In ordered Pt₃Ti, titanium sits at the corners of a cube and platinum at the centres of its faces. Each titanium atom touches twelve platinum atoms; each platinum atom touches four titanium and eight platinum atoms. Symmetry makes all these contacts equal, so one length, $a/\sqrt{2}$, describes both the Pt–Pt bond and the stronger Pt–Ti bond, in which the $d$ orbitals of the two metals mix.

For this length an experienced practitioner may go straight to r2SCAN. LDA tends to bind too tightly, and PBE to stretch bonds between heavy transition metals. r2SCAN also uses the kinetic-energy density, which helps it tell metallic from covalent regions. It should shorten PBE's bond at a few times the cost, which is bearable in so small a cell. A hybrid would add exact exchange, which is far dearer and suits metals poorly. PBEsol, designed for solids, is a serious rival.

The measured length comes from "Two-dimensional transition metal carbides as supports for tuning the chemistry of catalytic nanoparticles" (2018, doi:10.1038/s41467-018-07502-5).

```
quantity, as the paper describes it                      measured  unit  conditions  method                    source
bond length: Pt-Ti and Pt-Pt nearest-neighbour distance  2.75      Å     –           in situ Pt L3 edge EXAFS  this paper
```

It is an average fitted to particles about 6 nm across, reduced in hydrogen at 550 °C on a titanium carbide support. The fit gives 6.6 Pt–Pt and 3.4 Pt–Ti neighbours, close to the ideal ratio of two but ten in all against twelve in the crystal, so many atoms probably lie at surfaces (the diameters spread by ±3.2 nm). Electron microscopy shows the ordered structure. The paper's main text gives neither an error for the distance nor the temperature of the scan itself; such distances are usually good to roughly 0.01 to 0.02 Å.

The calculation, run with VASP 6.6.1, treats an infinite crystal with static nuclei and no spin-orbit coupling. `ISIF = 3` relaxes cell and atoms together, and `METAGGA` selects the functional. The starting cell comes from a first relaxation, so the plane-wave basis fits the final volume.

Input file:

```
=== INCAR ===
PREC     = Accurate       # precision mode
ENCUT    = 600            # plane-wave cutoff, eV
EDIFF    = 1E-7           # SCF threshold, eV
ISMEAR   = 1              # smearing method
SIGMA    = 0.1            # smearing width, eV
LREAL    = F              # projectors in reciprocal space
LASPH    = T              # aspherical terms in the spheres
NELM     = 80             # most SCF steps
ALGO     = Normal         # electronic algorithm
ISIF     = 3              # what is computed and relaxed
LWAVE    = F              # write WAVECAR
LCHARG   = F              # write CHGCAR
METAGGA  = R2SCAN         # meta-GGA
LMIXTAU  = T
IBRION   = 2              # ionic algorithm
NSW      = 90             # ionic steps
EDIFFG   = -0.005         # ionic threshold
=== KPOINTS ===
regular mesh
0
Gamma
  10 10 10
=== POSCAR ===
TiPt3
1.0
    3.9253432245      0.0000000000      0.0000000000
   -0.0000000000      3.9253432245      0.0000000000
   -0.0000000000     -0.0000000000      3.9253432245
  Ti              Pt
     1     3
Direct
     0.0000000000000000    0.0000000000000000    0.0000000000000000
     0.0000000000000000    0.5000000000000000    0.5000000000000000
     0.5000000000000000    0.0000000000000000    0.5000000000000000
     0.5000000000000000    0.5000000000000000    0.0000000000000000
=== PAW datasets ===
Ti_sv Pt (PBE set)
[the cell comes from an earlier relaxation]
```

Run as:

```
mpirun -np 1 vasp_std > vasp.out
```

Output ([...] marks what is left out):

```
--- OSZICAR ---
   1 F= -.17114440E+03 E0= -.17114430E+03  d E =-.171144E+03
   2 F= -.17114437E+03 E0= -.17114427E+03  d E =0.293360E-04
   3 F= -.17114441E+03 E0= -.17114431E+03  d E =-.104599E-04
--- OUTCAR ---
The static configuration has the point symmetry O_h .
 Subroutine INISYM returns: Found 48 space group operations
 Found     56 irreducible k-points:
[...]
  in kB        0.2281534      0.2281534      0.2281534      0.0000000      0.0000000     -0.0000000
  external PRESSURE =       0.2281534 kB  Pullay stress =       0.0000000 kB
[...]
 VOLUME and BASIS-vectors are now :
  energy-cutoff  :      600.00
  volume of cell :       60.45
      direct lattice vectors                 reciprocal lattice vectors
     3.924724743 -0.000000000  0.000000000     0.254794939 -0.000000000  0.000000000
     0.000000000  3.924724743  0.000000000     0.000000000  0.254794939 -0.000000000
    -0.000000000  0.000000000  3.924724743    -0.000000000 -0.000000000  0.254794939
[...]
 POSITION                                       TOTAL-FORCE (eV/Angst)
      0.00000      0.00000      0.00000         0.000000      0.000000      0.000000
     -0.00000      1.96236      1.96236        -0.000000      0.000000      0.000000
      1.96236      0.00000      1.96236        -0.000000     -0.000000      0.000000
      1.96236      1.96236      0.00000         0.000000      0.000000     -0.000000
[...]
  FREE ENERGIE OF THE ION-ELECTRON SYSTEM (eV)
  free  energy   TOTEN  =      -171.1444125864 eV
  energy  without entropy=     -171.1441091003  energy(sigma->0) =     -171.14431142
[...]
 reached required accuracy - stopping structural energy minimisation
[...]
```

The run used 4.5 min of wall time (4.5 min of CPU time) on 1 MPI rank of Intel Xeon 6975P-C (Granite Rapids), shared host; peak memory 0.26 GiB.

The relaxation reached its required accuracy, and the remaining pressure of 0.228 kB is negligible. The final lattice vector, 3.925 Å, divided by $\sqrt{2}$ gives the bond length. The total energy yields no formation energy without matching runs of the elements.

A PBE run with a coarse mesh, a 300 eV cutoff and a titanium dataset that treats fewer electrons as valence shows cheaply how much the choice matters.

```
quantity                                level                       computed  measured  computed − measured
Pt–Ti and Pt–Pt neighbour distance (Å)  r2SCAN                      2.775     2.75      +0.025 (+0.9 %)
                                        PBE, coarse k mesh, 300 eV  2.785               +0.035 (+1.3 %)
```

The two differ by only 0.010 Å, and both bonds are too long. Thermal and zero-point motion cannot explain this: they lengthen real bonds, by very roughly 0.01 Å or less at room temperature, so a static result should fall below experiment. A hot scan would lengthen the real bond further, though a fit that neglects anharmonic motion could hide part of that. Surface stress may shorten bonds in small particles by a few tenths of a percent, which has the right sign but is conjecture here. Excess platinum is an unlikely cause. One particle gave Pt/Ti = 3.55, which the authors consider Pt₃Ti within error, and pure platinum has the longer bond. Some of r2SCAN's excess therefore probably belongs to the functional.

The remaining levels use r2SCAN's mesh and cutoff.

```
quantity                                level       computed  measured  computed − measured
Pt–Ti and Pt–Pt neighbour distance (Å)  LDA         2.741     2.75      −0.009 (−0.3 %)
                                        PBE         2.791               +0.041 (+1.5 %)
                                        PBE+D3(BJ)  2.759               +0.009 (+0.3 %)
                                        PBEsol      2.757               +0.007 (+0.2 %)
                                        RPBE        2.807               +0.057 (+2.1 %)
                                        AM05        2.751               +0.001 (0.0 %)
```

AM05, PBEsol, PBE+D3(BJ) and LDA all came nearer than r2SCAN, and they stay nearer once thermal lengthening is allowed for. The measurement cannot rank these four among themselves, and their lead is not secure. If fit error or surface stress put the static bulk bond 0.01 Å above the printed value, LDA would miss by more than r2SCAN, and at 0.02 Å all four would. On the value as printed, the choice of r2SCAN did not pay. Its two relaxations took about ten CPU minutes, against about one for the coarse PBE pair, which had lighter settings and was only slightly further off.

The setting that mattered most was the functional. At fixed mesh and cutoff it moves the bond from 2.741 Å (LDA) to 2.807 Å (RPBE), a span of 0.066 Å. Within PBE, the lighter settings of the coarse run together shorten it by 0.006 Å. That happens to be towards the measured value, so the cheap check understated the gap between PBE and r2SCAN.
